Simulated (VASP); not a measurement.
# Ti2InC under strain, part 2 of 2

How does the pressure of Ti2InC answer to a change of volume? The bands are shown for each cell. All runs use r2SCAN. Left out of this account: 1 further run (fields: a reference on another mesh). The start is a computed cell from the Materials Project.

VASP 6.6.1; r2SCAN; plane waves and PAW (Ti_sv, In_d, C).

Still holding for the runs below: Spin-orbit coupling is off here; with elements this heavy it splits and shifts levels by tenths of an eV or more.

So far, pressure (GPa): step 2 (bands, cell as listed) 0.0530; step 3 (cell volume +4.0 %) -5.65; step 4 (cell volume +8.0 %) -10.3; step 5 (bands, sheared, principal strains -2.9, +1.0, +1.9 %) 0.326; step 6 (cell volume -4.0 %) 7.07.

## Step 7: Bands, volume times 0.92

The cell is scaled evenly once more. A prediction first. A parabola through the 4 pressures of evenly scaled cells so far, P = 0.07 -158.7 t +312 t² GPa with t = ln(V/V₁) and V₁ the volume at scale 1, gives 15.47 GPa at t = -0.0834.

Input file INCAR:

```
SYSTEM = Ti2InC
PREC = Accurate
ENCUT = 520
EDIFF = 1E-06
NELM = 100
ISMEAR = -1
SIGMA = 0.05
LREAL = .FALSE.
ALGO = Normal
METAGGA = R2SCAN
LASPH = .TRUE.
NBANDS = 62
LORBIT = 11
LWAVE = .FALSE.
LCHARG = .FALSE.
KPAR = 8
```

Input file POSCAR:

```
Ti2InC
1.0
    3.0496396092      0.0000000000      0.0000000000
   -1.5248198046      2.6410653740      0.0000000000
    0.0000000000      0.0000000000     13.7431792762
Ti In C
4 2 2
Direct
    0.6666666700      0.3333333300      0.5787604700
    0.6666666700      0.3333333300      0.9212395300
    0.3333333300      0.6666666700      0.0787604700
    0.3333333300      0.6666666700      0.4212395300
    0.6666666700      0.3333333300      0.2500000000
    0.3333333300      0.6666666700      0.7500000000
    0.0000000000      0.0000000000      0.5000000000
    0.0000000000      0.0000000000      0.0000000000
```

Input file KPOINTS:

```
Automatic mesh
0
Gamma
11 11 3
0 0 0
```

Input file KPOINTS_OPT:

```
Line mode
12
Line-mode
Reciprocal
  0.00000000   0.00000000   0.00000000 GAMMA
  0.50000000   0.00000000   0.00000000 M

  0.50000000   0.00000000   0.00000000 M
  0.33333333   0.33333333   0.00000000 K

  0.33333333   0.33333333   0.00000000 K
  0.00000000   0.00000000   0.00000000 GAMMA

  0.00000000   0.00000000   0.00000000 GAMMA
  0.00000000   0.00000000   0.50000000 A

  0.00000000   0.00000000   0.50000000 A
  0.50000000   0.00000000   0.50000000 L

  0.50000000   0.00000000   0.50000000 L
  0.33333333   0.33333333   0.50000000 H

  0.33333333   0.33333333   0.50000000 H
  0.00000000   0.00000000   0.50000000 A

  0.50000000   0.00000000   0.50000000 L
  0.50000000   0.00000000   0.00000000 M

  0.33333333   0.33333333   0.00000000 K
  0.33333333   0.33333333   0.50000000 H
```

The projector-augmented-wave data sets are Ti_sv, In_d and C (PBE family, release 64).

Command:

```bash
> mpirun -np 8 vasp_std
```

Run time: 3.3 min. Hardware: 8 MPI ranks of Intel Xeon 6975P-C (Granite Rapids), shared host; peak memory 4 GiB.

This step gave:

| Quantity | Value |
| --- | --- |
| free energy (TOTEN) | -122.7654 eV |
| energy at zero smearing | -122.7560 eV |
| Fermi energy | 9.982 eV |
| pressure | 15.72 GPa |

Electronic bands along the path, in eV, zero at the Fermi level; # counts the bands kept:

```tsv
point	#11	#12	#13	#14	#15	#16	#17	#18
Γ	0.80	0.81	0.81	0.81	0.81	0.92	1.84	1.84
0.55 of the way	-0.74	-0.70	0.21	0.49	1.29	1.45	1.58	1.70
M	-1.54	-1.47	-1.09	-1.08	2.09	2.31	2.38	2.66
0.55 of the way	-1.25	-1.03	-0.96	-0.56	0.90	1.63	1.99	2.00
K	-1.17	-1.16	-1.07	-1.07	-0.14	1.35	1.66	1.66
0.55 of the way	-0.56	-0.43	0.30	0.60	0.72	1.27	1.42	2.12
Γ	0.80	0.81	0.81	0.81	0.81	0.92	1.84	1.84
0.45 of the way	0.81	0.81	0.81	0.81	0.81	0.91	1.85	1.85
A	0.81	0.81	0.81	0.81	0.86	0.86	1.88	1.88
0.55 of the way	-0.72	-0.72	0.33	0.33	1.51	1.51	1.51	1.51
L	-1.50	-1.50	-1.08	-1.08	2.24	2.24	2.46	2.46
0.45 of the way	-1.24	-1.24	-0.79	-0.79	1.46	1.46	2.04	2.04
H	-1.29	-1.29	-0.94	-0.94	0.56	0.56	1.49	1.49
0.55 of the way	-0.50	-0.50	0.44	0.44	0.93	0.93	1.81	1.81
A	0.81	0.81	0.81	0.81	0.86	0.86	1.88	1.88
jump to L	-1.50	-1.50	-1.08	-1.08	2.24	2.24	2.46	2.46
0.55 of the way	-1.53	-1.47	-1.09	-1.08	2.13	2.35	2.35	2.60
M	-1.54	-1.47	-1.09	-1.08	2.09	2.31	2.38	2.66
jump to K	-1.17	-1.16	-1.07	-1.07	-0.14	1.35	1.66	1.66
0.45 of the way	-1.24	-1.24	-1.00	-1.00	0.06	1.11	1.58	1.58
H	-1.29	-1.29	-0.94	-0.94	0.56	0.56	1.49	1.49
```

Of the projections kept (Ti, In, C), the largest for each band there; the rest of the weight can lie on other orbitals:

```tsv
point	#11	#12	#13	#14	#15	#16	#17	#18
Γ	Ti 0.97	Ti 1.00	Ti 1.00	Ti 1.00	Ti 1.00	Ti 0.99	Ti 0.99	Ti 0.99
M	Ti 0.98	Ti 0.98	Ti 0.66	Ti 0.67	Ti 0.88	Ti 0.94	Ti 0.90	Ti 0.99
K	In 0.70	In 0.47	Ti 0.77	Ti 0.77	Ti 0.95	Ti 0.91	Ti 0.77	Ti 0.77
Γ	Ti 0.97	Ti 1.00	Ti 1.00	Ti 1.00	Ti 1.00	Ti 0.99	Ti 0.99	Ti 0.99
A	Ti 1.00	Ti 1.00	Ti 1.00	Ti 1.00	Ti 0.98	Ti 0.98	Ti 0.99	Ti 0.99
L	Ti 0.98	Ti 0.98	Ti 0.67	Ti 0.67	Ti 0.89	Ti 0.89	Ti 0.96	Ti 0.96
```

Force by atom:

```tsv
atom	x (eV/Å)	y (eV/Å)	z (eV/Å)	size
Ti1	0.000	0.000	0.865	0.865
Ti2	0.000	0.000	-0.865	0.865
Ti3	0.000	0.000	0.865	0.865
Ti4	0.000	0.000	-0.865	0.865
In5	0.000	0.000	0.000	0.000
In6	0.000	0.000	0.000	0.000
C7	0.000	0.000	0.000	0.000
C8	0.000	0.000	0.000	0.000
```

 The pressure is 15.72 GPa. The parabola predicted 15.47 GPa, -0.24 GPa off.

## Step 8: Bands, atoms displaced by up to 0.07 Å

The atoms are moved off their sites at random, as a crude picture of disorder.

INCAR is that of step 7.

Input file POSCAR:

```
Ti2InC
1.0
    3.1355898063      0.0000000000      0.0000000000
   -1.5677949031      2.7155004281      0.0000000000
    0.0000000000      0.0000000000     14.1305132300
Ti In C
4 2 2
Direct
    0.6662240000      0.3270760000      0.5798330000
    0.6724550000      0.3455550000      0.9173770000
    0.3384250000      0.6627640000      0.0791010000
    0.3252390000      0.6638070000      0.4195820000
    0.6810840000      0.3267650000      0.2484650000
    0.3145750000      0.6698650000      0.7507960000
   -0.0013230000     -0.0116630000      0.5026350000
   -0.0061040000     -0.0025410000     -0.0039240000
```

KPOINTS is that of step 7.

KPOINTS_OPT is that of step 7.

Command:

```bash
> mpirun -np 8 vasp_std
```

Wall time 9 min (8 MPI ranks); peak memory 13 GiB; 58 min of CPU time.

Numbers from this step:

```yaml
scf_cycles: 18
irreducible_k_points: 182
symmetry_operations: 1
free_energy_toten: -123.1302 eV
energy_at_zero_smearing: -123.1193 eV
fermi_energy: 8.990 eV
pressure: -0.9063 GPa
```

The electronic bands at the labelled points (eV, zero at the Fermi level; # counts the bands kept):

```tsv
point	#11	#12	#13	#14	#15	#16	#17	#18
Γ	0.54	0.71	0.79	0.80	0.81	0.83	1.57	1.61
0.45 of the way	-0.33	-0.29	0.38	0.66	1.01	1.22	1.30	1.49
M	-1.36	-1.26	-1.09	-1.05	1.89	2.02	2.15	2.31
0.55 of the way	-1.19	-1.01	-0.81	-0.49	0.75	1.40	1.83	1.86
K	-1.15	-1.12	-1.03	-1.01	-0.07	1.14	1.50	1.56
0.55 of the way	-0.47	-0.30	0.28	0.56	0.63	1.13	1.24	1.91
Γ	0.54	0.71	0.79	0.80	0.81	0.83	1.57	1.61
0.55 of the way	0.57	0.69	0.79	0.80	0.81	0.83	1.58	1.61
A	0.61	0.67	0.79	0.80	0.81	0.83	1.59	1.62
0.55 of the way	-0.61	-0.58	0.25	0.26	1.34	1.38	1.41	1.43
L	-1.33	-1.30	-1.08	-1.05	2.01	2.05	2.13	2.17
0.45 of the way	-1.17	-1.15	-0.74	-0.70	1.23	1.30	1.86	1.90
H	-1.24	-1.22	-0.95	-0.92	0.46	0.57	1.37	1.42
0.45 of the way	-0.57	-0.53	0.22	0.25	0.71	0.77	1.71	1.77
A	0.61	0.67	0.79	0.80	0.81	0.83	1.59	1.62
jump to L	-1.33	-1.30	-1.08	-1.05	2.01	2.05	2.13	2.17
0.55 of the way	-1.35	-1.28	-1.09	-1.05	1.93	2.05	2.12	2.26
M	-1.36	-1.26	-1.09	-1.05	1.89	2.02	2.15	2.31
jump to K	-1.15	-1.12	-1.03	-1.01	-0.07	1.14	1.50	1.56
0.45 of the way	-1.21	-1.18	-0.98	-0.97	0.09	0.96	1.43	1.49
H	-1.24	-1.22	-0.95	-0.92	0.46	0.57	1.37	1.42
```

Of the projections kept (Ti, In, C), the largest for each band there; the rest of the weight can lie on other orbitals:

```tsv
point	#11	#12	#13	#14	#15	#16	#17	#18
Γ	Ti 0.97	Ti 0.99	Ti 1.00	Ti 1.00	Ti 1.00	Ti 1.00	Ti 0.99	Ti 0.99
M	Ti 0.93	Ti 0.98	Ti 0.68	Ti 0.74	Ti 0.91	Ti 0.95	Ti 0.92	Ti 0.99
K	In 0.67	Ti 0.45	Ti 0.76	Ti 0.77	Ti 0.96	Ti 0.92	Ti 0.79	Ti 0.80
Γ	Ti 0.97	Ti 0.99	Ti 1.00	Ti 1.00	Ti 1.00	Ti 1.00	Ti 0.99	Ti 0.99
A	Ti 0.98	Ti 0.99	Ti 1.00	Ti 1.00	Ti 1.00	Ti 1.00	Ti 0.99	Ti 0.99
L	Ti 0.95	Ti 0.95	Ti 0.72	Ti 0.73	Ti 0.92	Ti 0.92	Ti 0.96	Ti 0.97
```

Force by atom:

```tsv
atom	x (eV/Å)	y (eV/Å)	z (eV/Å)	size
Ti1	-0.061	-0.076	-0.127	0.160
Ti2	-0.126	-0.407	0.636	0.766
Ti3	-0.257	0.077	-0.826	0.869
Ti4	0.353	-0.181	0.584	0.706
In5	-0.112	0.008	0.105	0.154
In6	0.147	-0.003	-0.267	0.304
C7	-0.293	0.295	-0.534	0.677
C8	0.349	0.287	0.428	0.623
```

 The pressure is -0.91 GPa, and the symmetry operations fall from 24 to 1.

## Step 9: Side by side

| cell | mesh | pressure (GPa) | gap (eV) |
| --- | --- | --- | --- |
| cell as listed | 11×11×3 | 0.05 | none |
| volume times 1.04 | 11×11×3 | -5.65 | none |
| volume times 1.08 | 11×11×3 | -10.30 | none |
| sheared, principal strains -2.9, +1.0, +1.9 % | 11×11×3 | 0.33 | none |
| volume times 0.96 | 11×11×3 | 7.07 | none |
| volume times 0.92 | 11×11×3 | 15.72 | none |
| atoms displaced by up to 0.07 Å | 11×11×3 | -0.91 | none |

## Step 10: Outcome

```
pressure, cell as listed                                    : 0.0530 GPa
pressure, volume times 1.04                                 : -5.65 GPa
pressure, volume times 1.08                                 : -10.3 GPa
pressure, sheared, principal strains -2.9, +1.0, +1.9 %     : 0.326 GPa
pressure, volume times 0.96                                 : 7.07 GPa
pressure, volume times 0.92                                 : 15.7 GPa
pressure, atoms displaced by up to 0.07 Å                   : -0.906 GPa
bulk modulus at the listed volume, shape and positions held : 160 GPa
```

**Reading.** The slope of pressure against ln V at the listed volume gives a bulk modulus of 160 GPa at fixed shape and positions, an upper bound since the atoms bear forces. The atoms were not relaxed in the changed cells. Spin-orbit coupling is left out, and with elements this heavy it would split and shift bands near the Fermi level.

[Lines on the potential files, build, host, timing and source positions are cut from VASP's logs without a mark.]

[Logs are printed without paths, hosts, clocks, repeated set-up lines and the standing remarks that a program may print on its own settings, such as how far it seeks lower states.]

[Hosts, paths, dates, database ids (printed as entryN), source tags and the programs' standing remarks are cut or masked in the printed files.]

[A measured line is paired with the nearest computed mode of its activity, which favours agreement.]

[In band tables of VASP the shares of atoms and orbitals are scaled to a sum of 1 inside the atoms' spheres.]
